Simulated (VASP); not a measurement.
# YCo2 (Fd-3m) in VASP: settings compared

YCo2 is run at these levels: PBEsol, r2SCAN; tasks: relaxation of cell and atoms.

Everything below comes from runs of VASP 6.6.1. Logs are shortened: lines on timing, memory, paths and dates and some standing lists are left out, and cuts for length are marked.

### Step 1. The cell of the first run

It takes space group Fd-3m (No. 227, cubic). The conventional cell has a = 7.302 Å, b = 7.302 Å, c = 7.302 Å, α = 90.00°, β = 90.00°, γ = 90.00°. Within 4.0 Å of Y (site symmetry -43m) lie 12 Co at 3.03 Å and 4 Y at 3.16 Å. Within 3.4 Å of Co (site symmetry -3m) lie 6 Co at 2.58 Å and 6 Y at 3.03 Å.

### Step 2. Relaxation of cell and atoms, PBEsol

Contents of INCAR:

```
PREC     = Accurate       # precision mode
ENCUT    = 600            # plane-wave cutoff, eV
EDIFF    = 1E-7           # SCF threshold, eV
ISMEAR   = -1             # smearing method
SIGMA    = 0.1            # smearing width, eV
LREAL    = False          # projectors in reciprocal space
LASPH    = True           # aspherical terms in the spheres
NELM     = 100            # most SCF steps
ALGO     = Normal         # electronic algorithm
ISIF     = 3              # what is computed and relaxed
LWAVE    = False          # write WAVECAR
LCHARG   = False          # write CHGCAR
GGA      = PS             # functional
IBRION   = 2              # ionic algorithm
NSW      = 60             # ionic steps
EDIFFG   = -0.01          # ionic threshold
```

Contents of KPOINTS:

```
regular mesh
0
Gamma
  4 4 4
```

Contents of POSCAR:

```
YCo2
1.0
    0.0000000000      3.6510200000      3.6510200000
    3.6510200000      0.0000000000      3.6510200000
    3.6510200000      3.6510200000      0.0000000000
Y Co
2 4
Direct
    0.0000000000      0.0000000000      0.0000000000
    0.2500000000      0.2500000000      0.2500000000
    0.6250000000      0.6250000000      0.6250000000
    0.1250000000      0.6250000000      0.6250000000
    0.6250000000      0.6250000000      0.1250000000
    0.6250000000      0.1250000000      0.6250000000
```

Potentials or basis: VASP PAW PBE potentials, release 64 (Y_sv, Co).

Started as:

```bash
$ cat potpaw_PBE.64/Y_sv/POTCAR potpaw_PBE.64/Co/POTCAR > POTCAR
$ mpirun -np 1 vasp_std > vasp.out
```

OUTCAR:

```text
PREC = Accurate
   ENCUT = 600
   EDIFF = 1E-7
   ISMEAR = -1
   LREAL = False
   LASPH = True
   NELM = 100
   ISIF = 3
   GGA = PS
   IBRION = 2
   NSW = 60
   EDIFFG = -0.01

 ion  position               nearest neighbor table
   1  0.000  0.000  0.000-   5 3.03   6 3.03   4 3.03   5 3.03   3 3.03   3 3.03   4 3.03   6 3.03
                             3 3.03   4 3.03   5 3.03   6 3.03   2 3.16   2 3.16   2 3.16   2 3.16
   2  0.250  0.250  0.250-   4 3.03   5 3.03   5 3.03   6 3.03   6 3.03   3 3.03   3 3.03   4 3.03
                             4 3.03   5 3.03   6 3.03   3 3.03   1 3.16   1 3.16   1 3.16   1 3.16
   3  0.625  0.625  0.625-   4 2.58   5 2.58   6 2.58   5 2.58   6 2.58   4 2.58   1 3.03   2 3.03
                             1 3.03   2 3.03   1 3.03   2 3.03
   4  0.125  0.625  0.625-   3 2.58   5 2.58   6 2.58   3 2.58   5 2.58   6 2.58   2 3.03   1 3.03
                             2 3.03   1 3.03   1 3.03   2 3.03
   5  0.625  0.625  0.125-   3 2.58   3 2.58   4 2.58   6 2.58   6 2.58   4 2.58   1 3.03   2 3.03
                             1 3.03   2 3.03   1 3.03   2 3.03
   6  0.625  0.125  0.625-   3 2.58   5 2.58   3 2.58   4 2.58   5 2.58   4 2.58   1 3.03   2 3.03
                             2 3.03   1 3.03   1 3.03   2 3.03

  LATTYP: Found a face centered cubic cell.
 ALAT       =     7.3020400000

  Lattice vectors:

 A1 = (   0.0000000000,   3.6510200000,   3.6510200000)
 A2 = (   3.6510200000,   0.0000000000,   3.6510200000)
 A3 = (   3.6510200000,   3.6510200000,   0.0000000000)

Analysis of symmetry for initial positions (statically):
=====================================================================
 Subroutine PRICEL returns:
 Original cell was already a primitive cell.

 Routine SETGRP: Setting up the symmetry group for a
 face centered cubic supercell.

 Subroutine GETGRP returns: Found 48 space group operations
 (whereof 24 operations were pure point group operations)
 out of a pool of 48 trial point group operations.

The static configuration has the point symmetry T_d .
 The point group associated with its full space group is O_h .

Analysis of symmetry for dynamics (positions and initial velocities):
=====================================================================
 Subroutine PRICEL returns:
 Original cell was already a primitive cell.

 Routine SETGRP: Setting up the symmetry group for a
 face centered cubic supercell.

 Subroutine GETGRP returns: Found 48 space group operations
 (whereof 24 operations were pure point group operations)
 out of a pool of 48 trial point group operations.

The dynamic configuration has the point symmetry T_d .
 The point group associated with its full space group is O_h .

 Subroutine INISYM returns: Found 48 space group operations
 (whereof 24 operations are pure point group operations),
 and found     1 'primitive' translations

----------------------------------------------------------------------------------------

                                     Primitive cell

  volume of cell :      97.3358

  direct lattice vectors                    reciprocal lattice vectors
     0.000000000  3.651020000  3.651020000    -0.136948031  0.136948031  0.136948031
     3.651020000  0.000000000  3.651020000     0.136948031 -0.136948031  0.136948031
     3.651020000  3.651020000  0.000000000     0.136948031  0.136948031 -0.136948031

  length of vectors
     5.163322000  5.163322000  5.163322000     0.237200948  0.237200948  0.237200948

  position of ions in fractional coordinates (direct lattice)
     0.000000000  0.000000000  0.000000000
     0.250000000  0.250000000  0.250000000
     0.625000000  0.625000000  0.625000000
     0.125000000  0.625000000  0.625000000
     0.625000000  0.625000000  0.125000000
     0.625000000  0.125000000  0.625000000

  ion indices of the primitive-cell ions
   primitive index   ion index
                 1           1
                 2           2
                 3           3
                 4           4
                 5           5
                 6           6

----------------------------------------------------------------------------------------

 KPOINTS: regular mesh

Automatic generation of k-mesh.
 Grid dimensions read from file:
 generate k-points for:    4    4    4

 Generating k-lattice:

  Cartesian coordinates                     Fractional coordinates (reciprocal lattice)
    -0.034237008  0.034237008  0.034237008     0.250000000  0.000000000  0.000000000
     0.034237008 -0.034237008  0.034237008     0.000000000  0.250000000  0.000000000
     0.034237008  0.034237008 -0.034237008     0.000000000  0.000000000  0.250000000

  Length of vectors
     0.059300237  0.059300237  0.059300237

  Shift w.r.t. Gamma in fractional coordinates (k-lattice)
     0.000000000  0.000000000  0.000000000

 Subroutine IBZKPT returns following result:
 ===========================================

 Found      8 irreducible k-points:

 Following reciprocal coordinates:
            Coordinates               Weight
  0.000000  0.000000  0.000000      1.000000
  0.250000  0.000000  0.000000      8.000000
  0.500000  0.000000  0.000000      4.000000
  0.250000  0.250000  0.000000      6.000000
  0.500000  0.250000  0.000000     24.000000
 -0.250000  0.250000  0.000000     12.000000
  0.500000  0.500000  0.000000      3.000000
 -0.250000  0.500000  0.250000      6.000000
   k-points           NKPTS =      8   k-points in BZ     NKDIM =      8   number of bands    NBANDS=     34
   number of dos      NEDOS =    301   number of ions     NIONS =      6
   total plane-waves  NPLWV =  74088
   dimension x,y,z NGX =    42 NGY =   42 NGZ =   42
   dimension x,y,z NGXF=    84 NGYF=   84 NGZF=   84
   ions per type =               2   4
   NGX,Y,Z   is equivalent  to a cutoff of  13.52, 13.52, 13.52 a.u.
   NGXF,Y,Z  is equivalent  to a cutoff of  27.05, 27.05, 27.05 a.u.
 SYSTEM =  unknown system
   PREC   = accura    normal or accurate (medium, high low for compatibility)
   ISTART =      0    job   : 0-new  1-cont  2-samecut
   ICHARG =      2    charge: 1-file 2-atom 10-const
   ISPIN  =      1    spin polarized calculation?
   LNONCOLLINEAR =      F non collinear calculations
   LSORBIT =      F    spin-orbit coupling
   LASPH  =      T    aspherical Exc in radial PAW
   ENCUT  =  600.0 eV  44.10 Ry    6.64 a.u.  10.31 10.31 10.31*2*pi/ulx,y,z
   NELM   =    100;   NELMIN=  2; NELMDL= -5     # of ELM steps
   EDIFF  = 0.1E-06   stopping-criterion for ELM
   LREAL  =      F    real-space projection
   EDIFFG = -.1E-01   stopping-criterion for IOM
   NSW    =     60    number of steps for IOM
   IBRION =      2    ionic relax: 0-MD 1-quasi-New 2-CG
   NFREE  =      1    steps in history (QN), initial steepest desc. (CG)
   ISIF   =      3    stress and relaxation
   ISYM   =      2    0-nonsym 1-usesym 2-fastsym
   POTIM  = 0.5000    time-step for ionic-motion
   TEBEG  =    0.0;   TEEND  =   0.0 temperature during run
   PSTRESS=    0.0 pullay stress
   NELECT =      58.0000    total number of electrons
   NUPDOWN=      -1.0000    fix difference up-down
   EMIN   =  10.00;   EMAX   =-10.00  energy-range for DOS
   EFERMI =   0.00;   METHOD = LEGACY
   ISMEAR =    -1;   SIGMA  =   0.10  broadening in eV -4-tet -1-fermi 0-gaus
   EFERMI_NEDOS =   21; number of points for ismear=-14 and -15
   IALGO  =     38    algorithm
   IMIX   =      4    mixing-type and parameters
     AMIX     =   0.40;   BMIX     =  1.00
     AMIX_MAG =   1.60;   BMIX_MAG =  1.00
  volume/ion in A,a.u.               =      16.22       109.48
  Fermi-wavevector in a.u.,A,eV,Ry     =   1.377611  2.603307 25.821303  1.897812
  Thomas-Fermi vector in A             =   2.502748
   LORBIT       =      0    0 simple, 1 ext, 2 COOP (PROOUT), +10 PAW based schemes
   GGA     = PS    functional components
   LHFCALC =     F    Hartree Fock is set to
   AEXX    =    0.0000 exact exchange contribution
   IVDW    =     0    specifies the selected vdW correction
   LEPSILON=     F    determine dielectric tensor
   LRPA    =     F    only Hartree local field effects (RPA)
 conjugate gradient relaxation of ions
 non-spin polarized calculation
  energy-cutoff  :      600.00
  volume of cell :       97.34
 maximum number of plane-waves:      3287
 NGX is ok and might be reduce to    42
   NGX = 21   NGY = 21   NGZ = 21

--------------------------------------- Ionic step        1  -------------------------------------------

 number of electron      58.0000018 magnetization

 Free energy of the ion-electron system (eV)
  ---------------------------------------------------
  ext. energy  EPLUGINS =         0.00000000
  ---------------------------------------------------
  free energy    TOTEN  =       -45.29064678 eV

  energy without entropy =      -44.96805416  energy(sigma->0) =      -45.12935047

------------------------ aborting loop because EDIFF is reached ----------------------------------------

  FORCE on cell =-STRESS in cart. coord.  units (eV):
  Direction    XX          YY          ZZ          XY          YZ          ZX
  --------------------------------------------------------------------------------------
  -------------------------------------------------------------------------------------
  Total       -8.6616692     -8.6616692     -8.6616692      0.0000000     -0.0000000      0.0000000
  in kB     -142.5737403   -142.5737403   -142.5737403      0.0000000     -0.0000000      0.0000000
  external PRESSURE =    -142.5737403 kB  Pullay stress =       0.0000000 kB
[... 145 lines left out ...]
  energy  without entropy=      -45.6070779434  energy(sigma->0) =      -45.73800447

--------------------------------------- Ionic step        5  -------------------------------------------

 number of electron      58.0000018 magnetization

 Free energy of the ion-electron system (eV)
  ---------------------------------------------------
  ext. energy  EPLUGINS =         0.00000000
  ---------------------------------------------------
  free energy    TOTEN  =       -45.86898718 eV

  energy without entropy =      -45.60634169  energy(sigma->0) =      -45.73766444

 E-fermi :   7.4844     XC(G=0): -12.5247

 val. band max:        7.4794357451   @ k =   0.2500   0.2500   0.0000
 cond. band min:       7.5540581769   @ k =   0.2500   0.2500   0.0000
 fundamental gap:      0.0746224318
 Fermi energy:         7.4843840165

 k-point     1 :       0.0000    0.0000    0.0000
  band No.  band energies     occupation
      1     -34.1878      2.00000
      2     -33.8706      2.00000
      3     -14.5592      2.00000
      4     -14.5592      2.00000
      5     -14.5592      2.00000
      6     -13.8976      2.00000
[... 318 lines left out ...]
  FREE ENERGIE OF THE ION-ELECTRON SYSTEM (eV)
  ---------------------------------------------------
  free  energy   TOTEN  =       -45.8689871770 eV

  energy  without entropy=      -45.6063416938  energy(sigma->0) =      -45.73766444

 reached required accuracy - stopping structural energy minimisation
```

Run time: 2.7 min. Hardware: 1 thread of Intel Xeon 6975P-C (Granite Rapids), shared host; peak memory 0.31 GiB.

What came out:

```
Free energy                           : -45.8690 eV
Relaxed volume                        : 14.29 Å³/atom
Relaxed cell                          : a = 4.950 Å, b = 4.950 Å, c = 4.950 Å, α = 60.00°, β = 60.00°, γ = 60.00°
Space group after relaxing (to 0.1 Å) : Fd-3m (No. 227)
Energy gained by relaxing             : 96.4 meV/atom
Ionic steps                           : 5
Pressure after relaxing               : -0.1 GPa
Band gap on the k mesh                : zero (bands 29 and 30 overlap by 0.58 eV)
```

The path:
| step | energy change (eV) | largest force (eV/Å) | pressure (GPa) | volume (Å³) |
| --- | --- | --- | --- | --- |
| 1 | 0.0000 | 0.0000 | -14.26 | 97.34 |
| 2 | -0.2399 | 0.0000 | 16.01 | 78.38 |
| 3 | -0.5783 | 0.0000 | -0.18 | 85.83 |
| 4 | -0.5783 | 0.0000 | 0.15 | 85.61 |
| 5 | -0.5783 | 0.0000 | -0.07 | 85.76 |

Final structure:
```cif
data_structure
_symmetry_space_group_name_H-M 'P 1'
_symmetry_Int_Tables_number 1
_cell_length_a 4.9500
_cell_length_b 4.9500
_cell_length_c 4.9500
_cell_angle_alpha 60.000
_cell_angle_beta 60.000
_cell_angle_gamma 60.000
_cell_volume 85.76
loop_
_atom_site_label
_atom_site_type_symbol
_atom_site_fract_x
_atom_site_fract_y
_atom_site_fract_z
_atom_site_occupancy
Y1 Y 0.00000 0.00000 0.00000 1
Y2 Y 0.25000 0.25000 0.25000 1
Co1 Co 0.62500 0.62500 0.62500 1
Co2 Co 0.12500 0.62500 0.62500 1
Co3 Co 0.62500 0.62500 0.12500 1
Co4 Co 0.62500 0.12500 0.62500 1
```

Levels at points of the mesh, in eV from the Fermi level:
```tsv
k point	band 27	band 28	band 29	band 30	band 31	band 32
(0.00, 0.00, 0.00)	-0.33	-0.33	0.30	0.30	0.30	0.77
(0.50, 0.00, 0.00)	-0.39	-0.17	-0.17	0.77	1.11	1.11
(0.50, 0.50, 0.00)	-0.32	-0.32	-0.28	-0.28	0.62	0.62
```

Caveat: the k points lie up to 0.39 Å⁻¹ apart in the final cell, too coarse for converged energies and pressures of a metal; the PAW data sets were made with another functional, which shifts forces and pressure a little; the run has no spin polarisation. Spin polarisation is off, so any magnetic state and its effect on volume and gap are missing.

(Part 1 of 2 ends here.)

The gap in the log of VASP goes by the Fermi energy; the results here count the filled bands.